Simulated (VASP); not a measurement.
# PtS2: structure and properties in VASP

What structure does PtS2 take at this level, and what are its properties? The steps: full relaxation (PBE + D3(BJ)), second relaxation, single point with fields (PBE + D3(BJ)), band structure (PBE + D3(BJ)), total and projected DOS (PBE + D3(BJ)), core-level energies (PBE + D3(BJ)), field gradients at the nuclei (PBE + D3(BJ)) and ionic relaxation at fixed cell (PBE + D3(BJ)), changed input. The start is a cell from a database of measured crystal structures.

Main program and level: VASP 6.6.1; PBE with D3(BJ); plane waves and PAW (Pt, S).

Most raw output is cut from this account.

### Step 1. The structure

Before any relaxation, the start is as follows. It takes space group P-3m1 (No. 164, trigonal). The conventional cell has a = 3.543 Å, b = 3.543 Å, c = 5.039 Å, α = 90.00°, β = 90.00°, γ = 120.00°. Nearest to Pt lie 6 S at 2.34 Å. S has 3 Pt at 2.34 Å nearest. Farther neighbours and most contacts between anions are not listed.

### Step 2. Full relaxation (PBE + D3(BJ))

Properties are meant for the cell that this level of theory prefers, so cell and atoms are relaxed first (ISIF = 3) until forces and stress are small; EDIFFG sets the threshold. PBE, the usual starting point, adds the gradient of the density. A dispersion term adds the long-range attraction that semilocal functionals lack. D3 with Becke-Johnson damping keeps a finite attraction at short range.

INCAR reads:

```
SYSTEM = PtS2
PREC = Accurate
ENCUT = 400
EDIFF = 1E-06
NELM = 100
ISMEAR = 0
SIGMA = 0.05
LREAL = .FALSE.
ALGO = Normal
GGA = PE
IVDW = 12
NBANDS = 17
LASPH = .TRUE.
LORBIT = 11
LWAVE = .FALSE.
LCHARG = .FALSE.
KPAR = 2
IBRION = 2
NSW = 60
ISIF = 3
EDIFFG = -0.01
```

POSCAR reads:

```
PtS2
1.0
    3.5432000000      0.0000000000      0.0000000000
   -1.7716000000      3.0685012107      0.0000000000
    0.0000000000      0.0000000000      5.0388000000
Pt S
1 2
Direct
    0.0000000000      0.0000000000      0.0000000000
    0.3333333333      0.6666666667      0.2270000000
    0.6666666667      0.3333333333      0.7730000000
```

KPOINTS reads:

```
Automatic mesh
0
Gamma
6 6 4
0 0 0
```

The projector-augmented-wave data sets are Pt and S (PBE family, release 64).

Launch:

```bash
mpirun -np 2 vasp_std
```

Run time: 31 s. Hardware: 2 MPI ranks of Intel Xeon 6975P-C (Granite Rapids), shared host; peak memory 0.33 GiB; 60 s of CPU time.

The gap is read on the k-mesh alone, so it is an upper bound where the band edges lie off the mesh. The run keeps the 12 symmetry operations of its start, so it cannot find a distortion of lower symmetry.

The steps of the relaxation:

```csv
step,energy less that of the first step (eV),largest force (eV/Å),pressure (GPa),volume (Å³)
1,0.0000,1.2473,7.28,54.78
2,0.1355,0.9035,-11.36,61.63
3,-0.0789,0.3194,-1.14,57.20
4,-0.0789,0.3430,-0.92,57.13
5,-0.0926,0.2302,-0.65,56.62
6,-0.1002,0.0729,-0.26,55.92
7,-0.1003,0.0591,-0.23,55.86
8,-0.1048,0.0615,-0.17,55.48
9,-0.1164,0.0705,0.09,54.33
10,-0.1265,0.0835,1.00,52.01
11,-0.1242,0.1548,-1.49,52.37
12,-0.1275,0.0027,0.13,52.14
13,-0.1275,0.0050,0.10,52.14
14,-0.1275,0.0067,0.09,52.14
15,-0.1276,0.0045,0.05,52.19
```

```csv
"conventional cell, symmetrised",before,after,change
a (Å),3.543,3.576,+0.9 %
b (Å),3.543,3.576,+0.9 %
c (Å),5.039,4.712,-6.5 %
volume (Å³/atom),18.26,17.40,-4.7 %
```

The atoms that moved most (Å, as changes of fractional coordinates times the final cell):

```csv
atom,dx,dy,dz,length
S3,0.000,0.000,-0.137,0.137
S2,0.000,0.000,0.137,0.137
```

Final coordinates:

```xyz
3
Lattice="3.5761 0.0000 0.0000 -1.7880 3.0970 0.0000 0.0000 0.0000 4.7123" Properties=species:S:1:pos:R:3 pbc="T T T"
Pt    0.0000    0.0000    0.0000
S     0.0000    2.0646    1.2065
S     1.7880    1.0323    3.5057
```

A gap read on the k-mesh alone can miss the band edges.

This step gave:

- electrons: 22
- bands: 17
- irreducible k-points: 24
- symmetry operations: 12
- free energy (TOTEN): -16.66 eV
- Fermi energy: 7.921 eV
- pressure: 0.05102 GPa
- metallic: no
- valence top at k: 0, 0, 0
- conduction bottom at k: 0, 0.3333, 0.25
- least direct gap at k: 0, 0.1667, 0.25
- SCF cycles over all ionic steps: 108
- gap on the k-mesh: 0.1616 eV
- least direct gap on the k-mesh: 1.079 eV

It ends with a largest force of 0.005 eV/Å and a pressure of 0.05 GPa. The volume lies -4.7 % from that of the database's start, which holds the thermal and zero-point expansion of its experiment.

### Step 3. Second relaxation

The basis stayed that of the start cell while the cell moved. A rerun from the cell reached resets it; the error of the finite cutoff stays.

INCAR is that of step 2.

POSCAR reads:

```
PtS2
1.0
    3.5760728491      0.0000000000      0.0000000000
   -1.7880364246      3.0969699332      0.0000000000
    0.0000000000      0.0000000000      4.7122623833
Pt S
1 2
Direct
    0.0000000000      0.0000000000      0.0000000000
    0.3333333333      0.6666666667      0.2560399136
    0.6666666667      0.3333333333      0.7439600864
```

KPOINTS is that of step 2.

Launch:

```bash
mpirun -np 2 vasp_std
```

It took 3.8 s on 2 MPI ranks; peak memory 0.3 GiB; 6.4 s of CPU time.

Little changed from the start: no atom moved by 0.005 Å and no cell edge by 0.1 %.

Numbers from this step:

- pressure: 0.04955 GPa
- SCF cycles over all ionic steps: 14
- gap on the k-mesh: 0.1617 eV

It ends with a largest force of 0.005 eV/Å and a pressure of 0.05 GPa. The volume moved by under 0.01 %: the run met its threshold at the first step.

### Step 4. Single point with fields (PBE + D3(BJ))

A single point on the relaxed cell gives a clean self-consistent state, with density, ELF and potential written out.

Changes to INCAR since step 3:

```diff
@@ -15,7 +15,5 @@
 LWAVE = .FALSE.
-LCHARG = .FALSE.
-KPAR = 2
-IBRION = 2
-NSW = 60
-ISIF = 3
-EDIFFG = -0.01
+LCHARG = .TRUE.
+ISIF = 2
+LELF = .TRUE.
+LVHAR = .TRUE.
```

POSCAR is that of step 3.

KPOINTS is that of step 3.

Launch:

```bash
mpirun -np 2 vasp_std
```

Wall time 3.8 s (2 MPI ranks); peak memory 0.26 GiB.

This step gave:

```
SCF cycles        : 14
bands             : 18
pressure          : 0.04946 GPa
gap on the k-mesh : 0.1616 eV
```

Valence electrons inside each PAW sphere by angular momentum. Sphere charges, by row:

```csv
atom,s (e),p (e),d (e),tot (e)
Pt1,0.696,0.779,7.982,9.457
S2,1.366,2.265,0,3.631
S3,1.366,2.265,0,3.631
```

ELF in the ac plane at fractional y = 0.000, with atoms of Pt within 0.2 Å of it. It is the smooth field of the valence electrons, not physical close to the nuclei.

Ten even steps from '_' (0.00) to '@' (0.65), each cell a mean:
```
____..====----::----++--..__
....::==++++++++++++++==::..
++======++########**++======
**++====**%%@@@@@@%%**==++**
====--==##%%@@@@@@%%**==--==
::::::--**%%@@@@@@%%++--::::
......::==++######++--......
________..::--==--::..______
__________..........________
________..::----::::..______
____....--++******==--..____
::::::--++##@@@@%%##==::::::
==----==**%%@@@@@@%%**==--==
**++====**%%@@@@@@%%**====++
**++++==**##%%%%%%##++==++++
..::--==++++++++++++++==--::
____..======------==++--..__
..__..====--::::::--++--____
```
Columns run along a (3.6 Å), rows up along c (4.7 Å). Atoms in or near the plane, at fractional coordinates: Pt at (0.00, 0.00).

Valence density in the ac plane at fractional y = 0.000, with atoms of Pt within 0.2 Å of it. It is the smooth field of the valence electrons, not physical close to the nuclei.

Values in e/Å³, 18 rows by 14 columns, each cell a mean:
```
3.2 2.7 2.0 1.2 0.6 0.3 0.2 0.2 0.2 0.4 0.7 1.4 2.1 2.8
2.4 2.1 1.5 0.9 0.5 0.3 0.3 0.3 0.3 0.4 0.5 1.0 1.6 2.2
1.6 1.4 0.9 0.6 0.4 0.4 0.3 0.3 0.3 0.4 0.4 0.6 1.0 1.4
0.7 0.6 0.4 0.3 0.3 0.4 0.4 0.4 0.4 0.3 0.3 0.4 0.5 0.6
0.3 0.3 0.2 0.2 0.3 0.3 0.4 0.4 0.4 0.3 0.3 0.2 0.2 0.3
0.1 0.1 0.1 0.1 0.2 0.3 0.3 0.3 0.3 0.2 0.2 0.1 0.1 0.1
0.1 0.1 0.1 0.1 0.1 0.2 0.2 0.2 0.2 0.2 0.1 0.1 0.1 0.1
0.0 0.0 0.0 0.1 0.1 0.1 0.2 0.2 0.1 0.1 0.1 0.1 0.0 0.0
0.0 0.0 0.0 0.0 0.1 0.1 0.1 0.1 0.1 0.1 0.1 0.0 0.0 0.0
0.0 0.0 0.0 0.1 0.1 0.1 0.1 0.2 0.1 0.1 0.1 0.1 0.0 0.0
0.0 0.1 0.1 0.1 0.1 0.2 0.2 0.2 0.2 0.2 0.1 0.1 0.1 0.1
0.1 0.1 0.1 0.1 0.2 0.2 0.3 0.3 0.3 0.2 0.2 0.1 0.1 0.1
0.2 0.2 0.2 0.2 0.2 0.3 0.4 0.4 0.3 0.3 0.2 0.2 0.2 0.2
0.6 0.5 0.4 0.3 0.3 0.3 0.4 0.4 0.4 0.3 0.3 0.3 0.4 0.5
1.3 1.1 0.7 0.5 0.4 0.4 0.4 0.4 0.4 0.4 0.4 0.5 0.8 1.1
2.3 1.9 1.4 0.8 0.5 0.3 0.3 0.3 0.3 0.4 0.5 0.9 1.5 2.0
3.0 2.5 1.9 1.1 0.5 0.3 0.2 0.2 0.3 0.4 0.7 1.3 2.0 2.7
3.5 3.0 2.2 1.3 0.6 0.3 0.2 0.2 0.2 0.3 0.7 1.5 2.3 3.1
```
Columns run along a (3.6 Å), rows up along c (4.7 Å). Atoms in or near the plane, at fractional coordinates: Pt at (0.00, 0.00).

Electrostatic potential energy in the ac plane at fractional y = 0.000, with atoms of Pt within 0.2 Å of it. With pseudopotentials it is smooth inside the atoms' cores, unlike the true potential.

Ten even steps from '0' (-65 eV) to '9' (4 eV), each cell a mean:
```
00148999997310
01368999998521
34689999999754
78899988999987
99999988999999
99999999999999
99999999999999
99999999999999
99999999999999
99999999999999
99999999999999
99999999999999
99999998999999
88899988899988
55789999999865
11368999998531
00158999997410
00147999997300
```
Columns run along a (3.6 Å; values clipped at the 3rd and 97th percentile), rows up along c (4.7 Å). Atoms in or near the plane, at fractional coordinates: Pt at (0.00, 0.00).

In this run the pressure is 0.05 GPa, small enough to go on.

### Step 5. Band structure (PBE + D3(BJ))

The mesh alone shows little of the dispersion and can miss band extrema, so KPOINTS_OPT adds a path through the symmetry points after the self-consistent cycle.

INCAR reads:

```
SYSTEM = PtS2
PREC = Accurate
ENCUT = 400
EDIFF = 1E-06
NELM = 100
ISMEAR = 0
SIGMA = 0.05
LREAL = .FALSE.
ALGO = Normal
GGA = PE
IVDW = 12
NBANDS = 24
LASPH = .TRUE.
LORBIT = 11
LWAVE = .FALSE.
LCHARG = .FALSE.
KPAR = 2
```

POSCAR is that of step 4.

KPOINTS is that of step 4.

KPOINTS_OPT reads:

```
Line mode
16
Line-mode
Reciprocal
  0.00000000   0.00000000   0.00000000 GAMMA
  0.50000000   0.00000000   0.00000000 M

  0.50000000   0.00000000   0.00000000 M
  0.33333333   0.33333333   0.00000000 K

  0.33333333   0.33333333   0.00000000 K
  0.00000000   0.00000000   0.00000000 GAMMA

  0.00000000   0.00000000   0.00000000 GAMMA
  0.00000000   0.00000000   0.50000000 A

  0.00000000   0.00000000   0.50000000 A
  0.50000000   0.00000000   0.50000000 L

  0.50000000   0.00000000   0.50000000 L
  0.33333333   0.33333333   0.50000000 H

  0.33333333   0.33333333   0.50000000 H
  0.00000000   0.00000000   0.50000000 A

  0.50000000   0.00000000   0.50000000 L
  0.50000000   0.00000000   0.00000000 M

  0.33333333   0.33333333   0.00000000 K
  0.33333333   0.33333333   0.50000000 H
```

Launch:

```bash
mpirun -np 2 vasp_std
```

Run time: 12 s. Hardware: 2 MPI ranks; peak memory 0.33 GiB.

Spin-orbit coupling is off here; with elements this heavy it splits and shifts levels by tenths of an eV or more.

This step gave:

| Property | Result |
| --- | --- |
| SCF cycles | 13 |
| bands | 24 |
| pressure | 0.05961 GPa |
| least gap on mesh and path | 0.1059 eV |
| least direct gap on mesh and path | 1.064 eV |
| conduction bottom at k | 0.1556, 0.1556, 0.5 |
| least direct gap at k | 0.1333, 0.1333, 0.5 |

Electronic bands along the path, in eV, zero at the valence-band top; v1 is the highest filled band, c1 the lowest empty one:

```csv
point,v4,v3,v2,v1,c1,c2,c3,c4
Γ,-2.47,-1.57,-1.57,0.00,1.26,1.26,3.72,5.05
0.53 of the way,-3.64,-2.23,-2.21,-1.60,1.30,1.69,5.12,6.89
M,-3.98,-3.58,-3.48,-2.93,0.82,2.29,5.24,6.27
0.47 of the way,-3.64,-3.53,-2.99,-1.83,0.53,1.30,4.82,7.03
K,-3.96,-2.85,-1.88,-1.88,0.21,0.21,4.48,7.64
0.53 of the way,-3.56,-2.68,-2.18,-0.70,0.77,1.63,5.51,6.47
Γ,-2.47,-1.57,-1.57,0.00,1.26,1.26,3.72,5.05
0.47 of the way,-2.63,-1.81,-1.81,-0.80,1.70,1.70,4.26,5.92
A,-3.24,-2.06,-2.06,-1.51,2.27,2.27,5.28,6.83
0.53 of the way,-3.43,-1.90,-1.80,-1.42,0.70,1.01,4.79,6.24
L,-3.60,-3.23,-3.18,-1.57,0.86,1.68,4.90,5.04
0.53 of the way,-3.76,-3.69,-2.50,-2.34,1.42,2.00,5.74,6.02
H,-4.55,-3.79,-2.52,-2.52,1.97,1.97,6.71,7.52
0.53 of the way,-3.41,-2.03,-1.62,-1.35,0.11,1.36,5.66,6.29
A,-3.24,-2.06,-2.06,-1.51,2.27,2.27,5.28,6.83
jump to L,-3.60,-3.23,-3.18,-1.57,0.86,1.68,4.90,5.04
0.47 of the way,-3.64,-3.49,-3.32,-2.23,1.47,1.50,4.47,5.49
M,-3.98,-3.58,-3.48,-2.93,0.82,2.29,5.24,6.27
jump to K,-3.96,-2.85,-1.88,-1.88,0.21,0.21,4.48,7.64
0.47 of the way,-4.01,-3.45,-2.23,-2.23,1.00,1.00,5.42,7.59
H,-4.55,-3.79,-2.52,-2.52,1.97,1.97,6.71,7.52
```

Of the projections kept (Pt, S), the largest for each band there; the rest of the weight can lie on other orbitals:

```csv
point,v4,v3,v2,v1,c1,c2,c3,c4
Γ,Pt 0.84,S 0.88,S 0.88,S 1.00,S 0.55,S 0.55,Pt 0.66,S 0.55
M,S 0.79,Pt 1.00,Pt 0.97,Pt 0.73,Pt 0.63,S 0.59,Pt 0.65,Pt 0.65
K,Pt 0.99,S 0.76,Pt 0.62,Pt 0.62,Pt 0.64,Pt 0.64,Pt 0.74,Pt 0.54
Γ,Pt 0.84,S 0.88,S 0.88,S 1.00,S 0.55,S 0.55,Pt 0.66,S 0.55
A,S 0.99,S 0.91,S 0.91,Pt 0.57,S 0.56,S 0.56,Pt 0.70,S 0.53
L,Pt 1.00,Pt 0.91,S 0.76,S 0.86,Pt 0.51,Pt 0.52,S 0.62,Pt 0.55
```

The path lowers the gap by 0.06 eV against the mesh alone, so a band edge lies off the mesh.

### Step 6. Total and projected DOS (PBE + D3(BJ))

A density of states needs more k-points than a total energy; ISMEAR = -5 takes tetrahedra, and LORBIT projects the states on the PAW spheres. The mesh is finer than in the run before.

Changes to INCAR since step 5:

```diff
@@ -5,3 +5,3 @@
 NELM = 100
-ISMEAR = 0
+ISMEAR = -5
 SIGMA = 0.05
@@ -17 +17,2 @@
 KPAR = 2
+NEDOS = 2001
```

POSCAR is that of step 5.

KPOINTS reads:

```
Automatic mesh
0
Gamma
9 9 6
0 0 0
```

Launch:

```bash
mpirun -np 2 vasp_std
```

The job ended after 8.2 s (2 MPI ranks; peak memory 0.35 GiB).

Numbers from this step:

```
irreducible k-points           : 62
free energy (TOTEN)            : -16.67 eV
Fermi energy                   : 7.866 eV
pressure                       : -0.006204 GPa
conduction bottom at k         : 0.3333, 0.3333, 0
least direct gap at k          : 0, 0.2222, 0.3333
gap on the k-mesh              : 0.2144 eV
least direct gap on the k-mesh : 0.9904 eV
```

The density of states has structure finer than the step of the table below, so its rows give means over 1 eV, whole bins alone (the curve runs from -12.0 to 8.13 eV). Peaks (eV: height): total -7.2: 4.78, -6.8: 4.68, -4.7: 5.60, -3.5: 5.49; Pt d -7.2: 1.66, -6.8: 2.30, -4.7: 3.10, -3.5: 3.53; S p -7.2: 1.21, -6.8: 1.12, -1.8: 1.26, 1.4: 1.24; Pt p -2.6: 0.191, -1.8: 0.232, 6.3: 0.193, 7.9: 0.294; S s -6.0: 0.131, -4.8: 0.124, 0.5: 0.0942, 6.3: 0.100.

States under -12.0 eV and over 8.1 eV are left out. Table of density of states by energy, zero at the valence-band top; means over each step; values in states/eV/cell:

```csv
energy (eV),total,Pt d,S p,Pt p,S s,Pt s
-9,0,0,0,0,0,0
-8,0.420,0.0935,0.108,0.00401,0.00679,0.0620
-7,3.35,1.39,0.824,0.0637,0.0301,0.144
-6,2.32,0.902,0.561,0.0615,0.0646,0.111
-5,3.29,1.68,0.647,0.102,0.0698,0.0669
-4,2.03,1.25,0.294,0.0563,0.0176,0.0494
-3,2.97,1.43,0.661,0.132,0.0428,0.0888
-2,2.75,0.816,1.01,0.184,0.0375,0.0180
-1,0.835,0.185,0.358,0.0524,0.0215,0.00856
0,0.342,0.121,0.105,0.00461,0.0173,0.00140
1,2.50,0.868,0.854,0.0260,0.0703,0.0110
2,1.22,0.395,0.503,0.00897,0.0183,0.00403
3,0,0,0,0,0,0
4,0.0248,5.6e-4,0.00168,0.00308,0.00130,0.00126
5,1.66,0.0731,0.233,0.101,0.0490,0.332
6,1.49,0.0618,0.198,0.116,0.0758,0.177
7,1.11,0.0669,0.0994,0.118,0.0362,0.0253
```

The gap on this mesh is 0.21 eV, over the 0.11 eV of the band run, since this mesh misses a band edge. In the top eV of the valence band the largest shares in the PAW spheres are S p 47 %, Pt d 18 % and Pt p 5 %; in the lowest eV of the conduction band, Pt d 37 % and S p 31 %. The rest lies in smaller channels or between the spheres.

### Step 7. Core-level energies (PBE + D3(BJ))

Core levels shift with the potential at each site, so they tell like atoms on unlike sites apart.

INCAR reads:

```
SYSTEM = PtS2
PREC = Accurate
ENCUT = 400
EDIFF = 1E-06
NELM = 100
ISMEAR = 0
SIGMA = 0.05
LREAL = .FALSE.
ALGO = Normal
GGA = PE
IVDW = 12
NBANDS = 17
LASPH = .TRUE.
LORBIT = 11
LWAVE = .FALSE.
LCHARG = .FALSE.
KPAR = 2
ICORELEVEL = 1
```

POSCAR is that of step 6.

KPOINTS reads:

```
Automatic mesh
0
Gamma
6 6 4
0 0 0
```

Launch:

```bash
mpirun -np 2 vasp_std
```

Elapsed: 3.8 s, on 2 MPI ranks; peak memory 0.3 GiB; 6.5 s of CPU time.

These are scalar-relativistic Kohn-Sham levels of the ground state, with no core hole, so they are not binding energies.

Numbers from this step:

```
SCF cycles                     : 14
bands                          : 17
irreducible k-points           : 24
free energy (TOTEN)            : -16.66 eV
Fermi energy                   : 7.921 eV
pressure                       : 0.04955 GPa
conduction bottom at k         : 0, 0.3333, 0.25
least direct gap at k          : 0, 0.1667, 0.25
gap on the k-mesh              : 0.1617 eV
least direct gap on the k-mesh : 1.079 eV
```

Kohn-Sham core levels. Core levels, by row:

```csv
atom,shell,level below the valence-band top (eV)
Pt1,1s,78400
Pt1,2s,13770
Pt1,2p,11930
Pt1,3s,3233
Pt1,3p,2698
Pt1,3d,2118
Pt1,4s,693.7
Pt1,4p,518.2
Pt1,4d,305.2
Pt1,4f,68.65
Pt1,5s,100.1
Pt1,5p,54.14
S2,1s,2401
S2,2s,206.8
S2,2p,151.6
S3,1s,2401
S3,2s,206.8
S3,2p,151.6
```

Atoms of one element give levels within 0.1 eV of each other.

### Step 8. Field gradients at the nuclei (PBE + D3(BJ))

Field gradients probe how far the charge around each nucleus departs from cubic symmetry; LASPH keeps the non-spherical terms inside the spheres.

Changes to INCAR since step 7:

```diff
@@ -3,3 +3,3 @@
 ENCUT = 400
-EDIFF = 1E-06
+EDIFF = 1E-07
 NELM = 100
@@ -17,2 +17,2 @@
 KPAR = 2
-ICORELEVEL = 1
+LEFG = .TRUE.
```

POSCAR is that of step 7.

KPOINTS is that of step 7.

Launch:

```bash
mpirun -np 2 vasp_std
```

Run time: 4 s. Hardware: 2 MPI ranks; peak memory 0.3 GiB; 6.9 s of CPU time.

This step gave:

| Quantity | Value |
| --- | --- |
| SCF cycles | 15 |
| pressure | 0.05220 GPa |
| gap on the k-mesh | 0.1616 eV |

Electric field gradients, by row:

```csv
atom,Vxx (V/Å²),Vyy (V/Å²),Vzz (V/Å²),asymmetry
Pt1,-73.56,-73.56,147.1,0
S2,23.92,23.92,-47.84,0
S3,23.92,23.92,-47.84,0
```

The largest gradient, 147.12 V/Å², sits on Pt1; the stable nuclei of Pt have no quadrupole moment in their ground state, so NMR and NQR don't see it.

### Step 9. Ionic relaxation at fixed cell (PBE + D3(BJ)), changed input

This run is made with a changed input; what comes of it follows.

INCAR reads:

```
SYSTEM = PtS2
PREC = Accurate
ENCUT = 400
EDIFF = 1E-06
NELM = 57
ISMEAR = 0
SIGMA = 0.05
LREAL = .FALSE.
ALGO = Eigenval
GGA = PE
IVDW = 12
NBANDS = 17
LASPH = .TRUE.
LORBIT = 11
LWAVE = .FALSE.
LCHARG = .FALSE.
KPAR = 2
IBRION = 2
NSW = 30
ISIF = 2
EDIFFG = -0.01
```

POSCAR is that of step 8.

KPOINTS is that of step 8.

Launch:

```bash
mpirun -np 2 vasp_std
```

Run time: 28 s. Hardware: 2 MPI ranks; peak memory 0.29 GiB.

The relaxation used up its NSW steps before the forces met EDIFFG.

The fault in the input: no self-consistency without orbitals (ALGO = "Eigenval"). This ALGO needs a converged WAVECAR; use ALGO = Normal first.

### Step 10. Results

| Item | Value |
| --- | --- |
| relaxed volume | 17.40 Å³/atom |
| relaxed conventional cell a, b, c | 3.576, 3.576, 4.712 Å; angles 90.0, 90.0, 120.0° |
| space group after relaxing, within 0.02 Å | P-3m1 (No. 164) |
| band gap | 0.106 eV, indirect (least direct gap of that run 1.06 eV) |
| gap among the points of the DOS mesh alone, an upper bound | 0.214 eV |
| shallowest level of the frozen cores | Pt1 5p, 54.1 eV deep |
| largest field gradient Vzz | 147.12 V/Å² on Pt1 |

**Reading.** With PBE + D3(BJ), PtS2 relaxes to 17.40 Å³/atom in space group P-3m1 (held by the symmetry of the run) and has an indirect gap of 0.106 eV. Against the listed cell the volume lies -4.7 % (a +0.9 %, c -6.5 %). Band structure (PBE + D3(BJ)): On this path the gap is indirect, 0.11 eV, with the valence top at Γ and the conduction bottom between H and A. The least direct gap is 1.06 eV. Spin-orbit coupling is left out, and with elements this heavy it would split and shift bands near the edges, and it can change the kind of a small gap. No search among competing phases was made, and a listed structure need not be the one stable at ambient conditions. All values are for a static lattice at zero temperature.

[Lines on the potential files, build, host, timing and source positions are cut from VASP's logs without a mark.]

[Logs are printed without paths, hosts, clocks, repeated set-up lines and the standing remarks that a program may print on its own settings, such as how far it seeks lower states.]

[Hosts, paths, dates, database ids (printed as entryN), source tags and the programs' standing remarks are cut or masked in the printed files.]

[A measured line is paired with the nearest computed mode of its activity, which favours agreement.]

[In band tables of VASP the shares of atoms and orbitals are scaled to a sum of 1 inside the atoms' spheres.]
